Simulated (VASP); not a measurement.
# YbTl (Pm-3m) in VASP: single point with PBEsol

Aim: the single point of YbTl with PBEsol.

All numbers are computed with VASP 6.6.1; they aren't measurements. Logs are shortened: lines on timing, memory, paths and dates and some standing lists are left out, and cuts for length are marked.

## 1. The cell of the first run

Symmetry: Pm-3m, No. 221, cubic system. Conventional cell: a = 3.860 Å, b = 3.860 Å, c = 3.860 Å, α = 90.00°, β = 90.00°, γ = 90.00°. Within 4.4 Å of Yb (site symmetry m-3m) lie 8 Tl at 3.34 Å and 6 Yb at 3.86 Å. Tl (site symmetry m-3m) has 8 Yb at 3.34 Å and 6 Tl at 3.86 Å within 4.4 Å.

## 2. Single point, PBEsol, non-collinear spin, zero start, spin-orbit coupling

Input file INCAR:

```
  ALGO = Normal
  EDIFF = 1E-6
  ENCUT = 520
  GGA = PS
  GGA_COMPAT = F
  ISIF = 2
  ISMEAR = -1
  LASPH = T
  LCHARG = T
  LMAXMIX = 6
  LORBIT = 11
  LORBMOM = T
  LREAL = F
  LSORBIT = T
  LVHAR = T
  LWAVE = F
  MAGMOM = 0 0 0 0 0 0
  NBANDS = 49
  NELM = 150
  PREC = Accurate
  SIGMA = 0.05
```

Input file KPOINTS:

```
k-points
0
Gamma
  9 9 9
```

Input file POSCAR:

```
YbTl
1.0
    3.8598750000      0.0000000000      0.0000000000
    0.0000000000      3.8598750000      0.0000000000
    0.0000000000      0.0000000000      3.8598750000
Yb Tl
1 1
Direct
    0.5000000000      0.5000000000      0.5000000000
    0.0000000000      0.0000000000      0.0000000000
```

Potentials or basis: VASP PAW PBE potentials, release 64 (Yb, Tl_d).

On the command line:

```bash
$ cat potpaw_PBE.64/Yb/POTCAR potpaw_PBE.64/Tl_d/POTCAR > POTCAR
$ mpirun -np 1 vasp_ncl > vasp.out
```

OUTCAR:

```text
EDIFF = 1E-6
   ENCUT = 520
   GGA = PS
   ISIF = 2
   ISMEAR = -1
   LASPH = T
   LORBIT = 11
   LREAL = F
   LSORBIT = T
   NELM = 150
   PREC = Accurate

 ion  position               nearest neighbor table
   1  0.500  0.500  0.500-   2 3.34   2 3.34   2 3.34   2 3.34   2 3.34   2 3.34   2 3.34   2 3.34

   2  0.000  0.000  0.000-   1 3.34   1 3.34   1 3.34   1 3.34   1 3.34   1 3.34   1 3.34   1 3.34

  LATTYP: Found a simple cubic cell.
 ALAT       =     3.8598750000

  Lattice vectors:

 A1 = (   3.8598750000,   0.0000000000,   0.0000000000)
 A2 = (   0.0000000000,   3.8598750000,   0.0000000000)
 A3 = (   0.0000000000,   0.0000000000,   3.8598750000)

Analysis of symmetry for initial positions (statically):
=====================================================================
 Subroutine PRICEL returns:
 Original cell was already a primitive cell.

 Routine SETGRP: Setting up the symmetry group for a
 simple cubic supercell.

 Subroutine GETGRP returns: Found 48 space group operations
 (whereof 48 operations were pure point group operations)
 out of a pool of 48 trial point group operations.

The static configuration has the point symmetry O_h .

Analysis of symmetry for dynamics (positions and initial velocities):
=====================================================================
 Subroutine PRICEL returns:
 Original cell was already a primitive cell.

 Routine SETGRP: Setting up the symmetry group for a
 simple cubic supercell.

 Subroutine GETGRP returns: Found 48 space group operations
 (whereof 48 operations were pure point group operations)
 out of a pool of 48 trial point group operations.

The dynamic configuration has the point symmetry O_h .

Analysis of structural, dynamic, and magnetic symmetry:
=====================================================================
 Subroutine PRICEL returns:
 Original cell was already a primitive cell.

 Routine SETGRP: Setting up the symmetry group for a
 simple cubic supercell.

 Subroutine GETGRP returns: Found 48 space group operations
 (whereof 48 operations were pure point group operations)
 out of a pool of 48 trial point group operations.

The overall configuration has the point symmetry O_h .

 Subroutine INISYM returns: Found 48 space group operations
 (whereof 48 operations are pure point group operations),
 and found     1 'primitive' translations

----------------------------------------------------------------------------------------

                                     Primitive cell

  volume of cell :      57.5069

  direct lattice vectors                    reciprocal lattice vectors
     3.859875000  0.000000000  0.000000000     0.259075747  0.000000000  0.000000000
     0.000000000  3.859875000  0.000000000     0.000000000  0.259075747  0.000000000
     0.000000000  0.000000000  3.859875000     0.000000000  0.000000000  0.259075747

  length of vectors
     3.859875000  3.859875000  3.859875000     0.259075747  0.259075747  0.259075747

  position of ions in fractional coordinates (direct lattice)
     0.500000000  0.500000000  0.500000000
     0.000000000  0.000000000  0.000000000

  ion indices of the primitive-cell ions
   primitive index   ion index
                 1           1
                 2           2

----------------------------------------------------------------------------------------

 KPOINTS: k-points

Automatic generation of k-mesh.
 Grid dimensions read from file:
[... 107 lines left out ...]

 number of electron      36.9999979 magnetization       0.0000000     -0.0000000      0.0000000

 Free energy of the ion-electron system (eV)
  ---------------------------------------------------
  ext. energy  EPLUGINS =         0.00000000
  ---------------------------------------------------
  free energy    TOTEN  =        -8.74810427 eV

  energy without entropy =       -8.71404220  energy(sigma->0) =       -8.73107323

 E-fermi :   4.3675     XC(G=0): -10.4795

 val. band max:        4.3626859329   @ k =   0.2222   0.2222   0.2222
 cond. band min:       4.3732653012   @ k =   0.4444   0.2222   0.2222
 fundamental gap:      0.0105793683
 Fermi energy:         4.3674694536

 k-point     1 :       0.0000    0.0000    0.0000
  band No.  band energies     occupation
      1     -47.7006      1.00000
      2     -47.7006      1.00000
      3     -23.8694      1.00000
      4     -23.8694      1.00000
      5     -18.1792      1.00000
      6     -18.1792      1.00000
[... 1237 lines left out ...]
     48      10.1939      0.00000
     49      10.2964      0.00000

 [... further k-points ...]

------------------------ aborting loop because EDIFF is reached ----------------------------------------

  FORCE on cell =-STRESS in cart. coord.  units (eV):
  Direction    XX          YY          ZZ          XY          YZ          ZX
  --------------------------------------------------------------------------------------
  -------------------------------------------------------------------------------------
  Total       -1.2996315     -1.2996315     -1.2996315     -0.0000000      0.0000000      0.0000000
  in kB      -36.2085473    -36.2085473    -36.2085473     -0.0000000      0.0000000      0.0000000
  external PRESSURE =     -36.2085473 kB  Pullay stress =       0.0000000 kB

 VOLUME and BASIS-vectors are now :
 -----------------------------------------------------------------------------
  energy-cutoff  :      520.00
  volume of cell :       57.51
      direct lattice vectors                 reciprocal lattice vectors
     3.859875000  0.000000000  0.000000000     0.259075747  0.000000000  0.000000000
     0.000000000  3.859875000  0.000000000     0.000000000  0.259075747  0.000000000
     0.000000000  0.000000000  3.859875000     0.000000000  0.000000000  0.259075747

 POSITION                                       TOTAL-FORCE (eV/Angst)
 -----------------------------------------------------------------------------------
      1.92994      1.92994      1.92994         0.000000      0.000000      0.000000
      0.00000      0.00000      0.00000         0.000000      0.000000      0.000000
 -----------------------------------------------------------------------------------
    total drift:                                0.000000      0.000000      0.000000

  FREE ENERGIE OF THE ION-ELECTRON SYSTEM (eV)
  ---------------------------------------------------
  free  energy   TOTEN  =        -8.7481042654 eV

  energy  without entropy=       -8.7140422015  energy(sigma->0) =       -8.73107323

 orbital moment (x)

 # of ion     p       d       f       tot
 ------------------------------------------------
  1        -0.000  -0.000   0.000   0.000
  2         0.000  -0.000   0.000  -0.000
 ------------------------------------------------
           -0.000  -0.000   0.000   0.000

 orbital moment (y)

 # of ion     p       d       f       tot
 ------------------------------------------------
  1        -0.000   0.000   0.000   0.000
  2         0.000   0.000   0.000   0.000
 ------------------------------------------------
           -0.000   0.000   0.000   0.000

 orbital moment (z)

 # of ion     p       d       f       tot
 ------------------------------------------------
  1         0.000  -0.000  -0.000  -0.000
  2         0.000   0.000   0.000   0.000
 ------------------------------------------------
            0.000   0.000  -0.000  -0.000

 Spin-Orbit-Coupling matrix elements

 Ion:    1  E_soc:     -1.7887896
 l=   1
     0.0000000    -0.2554403    -0.2554403
    -0.2554403     0.0000000    -0.2554403
    -0.2554403    -0.2554403     0.0000000
 l=   2
     0.0000000    -0.0003989     0.0000000    -0.0003989    -0.0007490
    -0.0003989     0.0000000    -0.0005618    -0.0003989    -0.0001873
     0.0000000    -0.0005618     0.0000000    -0.0005618     0.0000000
    -0.0003989    -0.0003989    -0.0005618     0.0000000    -0.0001873
    -0.0007490    -0.0001873     0.0000000    -0.0001873     0.0000000
 l=   3
     0.0000000    -0.0056941     0.0000000     0.0000000     0.0000000    -0.0044970    -0.0230616
    -0.0056941     0.0000000    -0.0094901     0.0000000    -0.0094901    -0.0151842    -0.0056941
     0.0000000    -0.0094901     0.0000000    -0.0155783    -0.0032976    -0.0062840     0.0000000
     0.0000000     0.0000000    -0.0155783     0.0000000    -0.0155783     0.0000000     0.0000000
     0.0000000    -0.0094901    -0.0032976    -0.0155783     0.0000000    -0.0062840     0.0000000
    -0.0044970    -0.0151842    -0.0062840     0.0000000    -0.0062840     0.0000000    -0.0044970
    -0.0230616    -0.0056941     0.0000000     0.0000000     0.0000000    -0.0044970     0.0000000

 Ion:    2  E_soc:     -0.7484513
 l=   1
     0.0000000    -0.0723672    -0.0723672
    -0.0723672     0.0000000    -0.0723672
    -0.0723672    -0.0723672     0.0000000
 l=   2
     0.0000000    -0.0107983     0.0000000    -0.0107983    -0.0415764
    -0.0107983     0.0000000    -0.0311823    -0.0107983    -0.0103941
     0.0000000    -0.0311823     0.0000000    -0.0311823     0.0000000
    -0.0107983    -0.0107983    -0.0311823     0.0000000    -0.0103941
    -0.0415764    -0.0103941     0.0000000    -0.0103941     0.0000000
 l=   3
     0.0000000     0.0000000     0.0000000     0.0000000     0.0000000     0.0000000     0.0000000
     0.0000000     0.0000000     0.0000000     0.0000000     0.0000000     0.0000000     0.0000000
     0.0000000     0.0000000     0.0000000     0.0000000     0.0000000     0.0000000     0.0000000
     0.0000000     0.0000000     0.0000000     0.0000000     0.0000000     0.0000000     0.0000000
     0.0000000     0.0000000     0.0000000     0.0000000     0.0000000     0.0000000     0.0000000
     0.0000000     0.0000000     0.0000000     0.0000000     0.0000000     0.0000000     0.0000000
     0.0000000     0.0000000     0.0000000     0.0000000     0.0000000     0.0000000     0.0000000

 total charge

# of ion       s       p       d       f       tot
--------------------------------------------------
    1        2.160   6.135   0.307  13.564  22.166
    2        1.083   0.636   9.593   0.000  11.312
--------------------------------------------------
tot          3.243   6.771   9.899  13.564  33.478

 magnetization (x)

# of ion       s       p       d       f       tot
--------------------------------------------------
    1        0.000   0.000   0.000   0.000   0.000
    2        0.000  -0.000  -0.000   0.000  -0.000
--------------------------------------------------
tot          0.000  -0.000  -0.000   0.000  -0.000

 magnetization (y)

# of ion       s       p       d       f       tot
--------------------------------------------------
    1        0.000   0.000   0.000   0.000   0.000
    2        0.000  -0.000  -0.000   0.000  -0.000
--------------------------------------------------
tot          0.000  -0.000  -0.000   0.000   0.000

 magnetization (z)

# of ion       s       p       d       f       tot
--------------------------------------------------
    1        0.000   0.000  -0.000   0.000   0.000
    2        0.000   0.000  -0.000   0.000   0.000
--------------------------------------------------
tot          0.000   0.000  -0.000   0.000   0.000
```

It took 13 min on 1 thread of AMD EPYC 7R13 (Zen 3), shared host; peak memory 0.38 GiB.

What came out:

```yaml
Free_energy: -8.7481 eV
Pressure: -3.6 GPa
Net_moment: 0.00 μB per cell
Valence_electrons_inside_the_program's_atomic_spheres: Yb 22.17; Tl 11.31
```

Moments on the atoms (μB; x, y, z):
```
Yb  0.00 0.00 0.00
Tl  0.00 0.00 0.00
```

Caveat: the cell stands under tension; the PAW data sets were made with another functional, which shifts forces and pressure a little. The state reached can hang on the start; a lower one may exist.
